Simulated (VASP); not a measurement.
# K3NaSe2O8 (P-3m1) in VASP: single point with r2SCAN

Aim: the single point of K3NaSe2O8 with r2SCAN.

Everything below comes from runs of VASP 6.6.1. Logs are shortened: lines on timing, memory, paths and dates and some standing lists are left out, and cuts for length are marked.

## (1) The cell of the first run

It takes space group P-3m1 (No. 164, trigonal). Conventional cell: a = 5.760 Å, b = 5.760 Å, c = 7.376 Å, α = 90.00°, β = 90.00°, γ = 120.00°. Within 3.3 Å of K (site symmetry 3m) lie 10 O at 2.52 to 3.05 Å and 1 Se at 3.23 Å. Within 3.8 Å of K (site symmetry -3m) lie 12 O at 2.85 to 3.33 Å and 2 Na at 3.69 Å and 6 Se at 3.70 Å. Na (site symmetry -3m) has 6 O at 2.32 Å within 3.1 Å. Se (site symmetry 3m) has 4 O at 1.62 to 1.65 Å within 2.2 Å. Within 2.2 Å of O (site symmetry 3m) lie 1 Se at 1.62 Å. O (site symmetry m) has 1 Se at 1.65 Å within 2.2 Å.

## (2) Single point, r2SCAN

Contents of POSCAR:

```
K3NaSe2O8
1.0
    5.7596355699     -0.0000000029      0.0000000000
   -2.8798177825      4.9879907215      0.0000000000
    0.0000000000      0.0000000000      7.3759976700
K Na Se O
3 1 2 8
Direct
    0.3333333333      0.6666666667      0.8425473124
    0.6666666667      0.3333333333      0.1574526876
    0.0000000000      0.0000000000      0.5000000000
    0.0000000000      0.0000000000      0.0000000000
    0.3333333333      0.6666666667      0.2811097545
    0.6666666667      0.3333333333      0.7188902455
    0.3333333333      0.6666666667      0.5012356792
    0.6666666667      0.3333333333      0.4987643208
    0.1794376214      0.3588752428      0.1995244451
    0.6411247572      0.8205623786      0.1995244451
    0.1794376214      0.8205623786      0.1995244451
    0.3588752428      0.1794376214      0.8004755549
    0.8205623786      0.6411247572      0.8004755549
    0.8205623786      0.1794376214      0.8004755549
```

Contents of INCAR.step1:

```
  PREC = Accurate
  ENCUT = 520
  ISMEAR = -1
  SIGMA = 0.02
  LREAL = False
  LASPH = True
  NELM = 100
  NBANDS = 60
  GGA = PE
  ALGO = Normal
  EDIFF = 1E-4
  LWAVE = True
  LCHARG = False
```

Contents of INCAR.step2:

```
  PREC = Accurate
  ENCUT = 520
  EDIFF = 1E-7
  ISMEAR = -1
  SIGMA = 0.02
  LREAL = False
  LASPH = True
  NELM = 100
  ALGO = Normal
  ISIF = 2
  LWAVE = False
  LCHARG = False
  METAGGA = R2SCAN
  LMIXTAU = True
  NBANDS = 60
  ISTART = 1
```

Contents of KPOINTS:

```
Automatic mesh
0
Gamma
  6 6 4
```

Potentials or basis: VASP PAW PBE potentials, release 64 (K_sv, Na_pv, Se, O).

On the command line:

```console
> cat potpaw_PBE.64/K_sv/POTCAR potpaw_PBE.64/Na_pv/POTCAR potpaw_PBE.64/Se/POTCAR potpaw_PBE.64/O/POTCAR > POTCAR
> cp INCAR.step1 INCAR
> mpirun -np 1 vasp_std > vasp.out
> cp INCAR.step2 INCAR
> mpirun -np 1 vasp_std > vasp.out
```

OUTCAR:

```text
PREC = Accurate
   ENCUT = 520
   EDIFF = 1E-7
   ISMEAR = -1
   LREAL = False
   LASPH = True
   NELM = 100
   ISIF = 2
   METAGGA = R2SCAN
   ISTART = 1

 ion  position               nearest neighbor table
   1  0.333  0.667  0.843-   7 2.52   5 3.23
   2  0.667  0.333  0.157-   8 2.52   6 3.23
   3  0.000  0.000  0.500-  10 2.85  12 2.85   9 2.85  13 2.85  11 2.85  14 2.85
   4  0.000  0.000  0.000-  10 2.32  12 2.32   9 2.32  13 2.32  11 2.32  14 2.32
   5  0.333  0.667  0.281-   7 1.62  11 1.65  10 1.65   9 1.65   1 3.23
   6  0.667  0.333  0.719-   8 1.62  14 1.65  12 1.65  13 1.65   2 3.23
   7  0.333  0.667  0.501-   5 1.62   1 2.52
   8  0.667  0.333  0.499-   6 1.62   2 2.52
   9  0.179  0.359  0.200-   5 1.65   4 2.32   3 2.85
  10  0.641  0.821  0.200-   5 1.65   4 2.32   3 2.85
  11  0.179  0.821  0.200-   5 1.65   4 2.32   3 2.85
  12  0.359  0.179  0.800-   6 1.65   4 2.32   3 2.85
  13  0.821  0.641  0.800-   6 1.65   4 2.32   3 2.85
  14  0.821  0.179  0.800-   6 1.65   4 2.32   3 2.85

  LATTYP: Found a hexagonal cell.
 ALAT       =     5.7596355699
 C/A-ratio  =     1.2806361758

  Lattice vectors:

 A1 = (   5.7596355699,  -0.0000000029,   0.0000000000)
 A2 = (  -2.8798177825,   4.9879907215,   0.0000000000)
 A3 = (   0.0000000000,   0.0000000000,   7.3759976700)

Analysis of symmetry for initial positions (statically):
=====================================================================
 Subroutine PRICEL returns:
 Original cell was already a primitive cell.

 Routine SETGRP: Setting up the symmetry group for a
 hexagonal supercell.

 Subroutine GETGRP returns: Found 12 space group operations
 (whereof 12 operations were pure point group operations)
 out of a pool of 24 trial point group operations.

The static configuration has the point symmetry D_3d.

Analysis of symmetry for dynamics (positions and initial velocities):
=====================================================================
 Subroutine PRICEL returns:
 Original cell was already a primitive cell.

 Routine SETGRP: Setting up the symmetry group for a
 hexagonal supercell.

 Subroutine GETGRP returns: Found 12 space group operations
[... 135 lines left out ...]
   TEBEG  =    0.0;   TEEND  =   0.0 temperature during run
   PSTRESS=    0.0 pullay stress
   NELECT =      94.0000    total number of electrons
   NUPDOWN=      -1.0000    fix difference up-down
   EMIN   =  10.00;   EMAX   =-10.00  energy-range for DOS
   EFERMI =   0.00;   METHOD = LEGACY
   ISMEAR =    -1;   SIGMA  =   0.02  broadening in eV -4-tet -1-fermi 0-gaus
   EFERMI_NEDOS =   21; number of points for ismear=-14 and -15
   IALGO  =     38    algorithm
   IMIX   =      4    mixing-type and parameters
     AMIX     =   0.40;   BMIX     =  1.00
     AMIX_MAG =   1.60;   BMIX_MAG =  1.00
  volume/ion in A,a.u.               =      15.14       102.14
  Fermi-wavevector in a.u.,A,eV,Ry     =   1.248543  2.359405 21.209587  1.558861
  Thomas-Fermi vector in A             =   2.382625
   LORBIT       =      0    0 simple, 1 ext, 2 COOP (PROOUT), +10 PAW based schemes
   METAGGA = R2SCAN    functional components
   LHFCALC =     F    Hartree Fock is set to
   AEXX    =    0.0000 exact exchange contribution
   IVDW    =     0    specifies the selected vdW correction
   LEPSILON=     F    determine dielectric tensor
   LRPA    =     F    only Hartree local field effects (RPA)
 non-spin polarized calculation
  energy-cutoff  :      520.00
  volume of cell :      211.91
 maximum number of plane-waves:      5730
 NGX is ok and might be reduce to    48
   NGX = 21   NGY = 21   NGZ = 27

 number of electron      93.9999994 magnetization

 Free energy of the ion-electron system (eV)
  ---------------------------------------------------
  ext. energy  EPLUGINS =         0.00000000
  ---------------------------------------------------
  free energy    TOTEN  =      -119.51711376 eV

  energy without entropy =     -119.51711376  energy(sigma->0) =     -119.51711376

 E-fermi :  -0.1440     XC(G=0):  -9.7612

 val. band max:       -0.6301726418   @ k =   0.0000   0.0000   0.0000
 cond. band min:       4.1590021487   @ k =   0.0000   0.0000   0.0000
 fundamental gap:      4.7891747905
 Fermi energy:        -0.1440296505

 k-point     1 :       0.0000    0.0000    0.0000
  band No.  band energies     occupation
      1     -28.7684      2.00000
      2     -28.7470      2.00000
      3     -28.4983      2.00000
      4     -22.4251      2.00000
      5     -22.4155      2.00000
      6     -21.7053      2.00000
[... 1477 lines left out ...]
     58       9.3115      0.00000
     59       9.5913      0.00000
 [bands above 59 left out]

------------------------ aborting loop because EDIFF is reached ----------------------------------------

  FORCE on cell =-STRESS in cart. coord.  units (eV):
  Direction    XX          YY          ZZ          XY          YZ          ZX
  --------------------------------------------------------------------------------------
  -------------------------------------------------------------------------------------
  Total        3.3861772      3.3861772      3.9409880     -0.0000000      0.0000000      0.0000000
  in kB       25.6022919     25.6022919     29.7971196     -0.0000000      0.0000000      0.0000000
  external PRESSURE =      27.0005678 kB  Pullay stress =       0.0000000 kB

 VOLUME and BASIS-vectors are now :
 -----------------------------------------------------------------------------
  energy-cutoff  :      520.00
  volume of cell :      211.91
      direct lattice vectors                 reciprocal lattice vectors
     5.759635570 -0.000000003  0.000000000     0.173622096  0.100240764  0.000000000
    -2.879817782  4.987990722  0.000000000     0.000000000  0.200481528  0.000000000
     0.000000000  0.000000000  7.375997670     0.000000000  0.000000000  0.135574880

 POSITION                                       TOTAL-FORCE (eV/Angst)
 -----------------------------------------------------------------------------------
      0.00000      3.32533      6.21463        -0.000000      0.000000      0.010534
      2.87982      1.66266      1.16137        -0.000000      0.000000     -0.010534
      0.00000      0.00000      3.68800        -0.000000      0.000000      0.000000
      0.00000      0.00000      0.00000        -0.000000      0.000000      0.000000
      0.00000      3.32533      2.07346        -0.000000      0.000000     -0.009066
      2.87982      1.66266      5.30253        -0.000000      0.000000      0.009066
      0.00000      3.32533      3.69711        -0.000000      0.000000      0.416065
      2.87982      1.66266      3.67888        -0.000000      0.000000     -0.416065
      0.00000      1.79007      1.47169        -0.000000     -0.350440     -0.149203
      1.32957      4.09296      1.47169         0.303490      0.175220     -0.149203
     -1.32957      4.09296      1.47169        -0.303490      0.175220     -0.149203
      1.55024      0.89503      5.90431        -0.303490     -0.175220      0.149203
      2.87982      3.19792      5.90431         0.000000      0.350440      0.149203
      4.20939      0.89503      5.90431         0.303490     -0.175220      0.149203
 -----------------------------------------------------------------------------------
    total drift:                               -0.000000      0.000000      0.000000

  FREE ENERGIE OF THE ION-ELECTRON SYSTEM (eV)
  ---------------------------------------------------
  free  energy   TOTEN  =      -119.5171137647 eV

  energy  without entropy=     -119.5171137647  energy(sigma->0) =     -119.51711376
```

OUTCAR.step1:

```text
PREC = Accurate
   ENCUT = 520
   ISMEAR = -1
   LREAL = False
   LASPH = True
   NELM = 100
[... 1754 lines left out ...]
      1.55024      0.89503      5.90431        -0.844642     -0.487654      0.370556
      2.87982      3.19792      5.90431         0.000000      0.975309      0.370556
      4.20939      0.89503      5.90431         0.844642     -0.487654      0.370556
 -----------------------------------------------------------------------------------
    total drift:                               -0.000000      0.000000      0.000000

  FREE ENERGIE OF THE ION-ELECTRON SYSTEM (eV)
  ---------------------------------------------------
  free  energy   TOTEN  =       -70.2545195072 eV

  energy  without entropy=      -70.2545195072  energy(sigma->0) =      -70.25451951
```

Wall time 31 min (1 thread of Intel Xeon 8259CL, shared host); peak memory 0.54 GiB.

Results:

```yaml
Free_energy: -119.5171 eV
Pressure: 2.7 GPa
Largest_force: 0.416 eV/Å
Band_gap_on_the_k_mesh: 4.79 eV
```

Forces in eV/Å, atoms in the order of the input:
```
K    0.000  0.000  0.011
K    0.000  0.000 -0.011
K    0.000  0.000  0.000
Na   0.000  0.000  0.000
Se   0.000  0.000 -0.009
Se   0.000  0.000  0.009
O    0.000  0.000  0.416
O    0.000  0.000 -0.416
O    0.000 -0.350 -0.149
O    0.303  0.175 -0.149
O   -0.303  0.175 -0.149
O   -0.303 -0.175  0.149
O    0.000  0.350  0.149
O    0.303 -0.175  0.149
```

Caveat: the PAW data sets were made with another functional, which shifts forces and pressure a little.
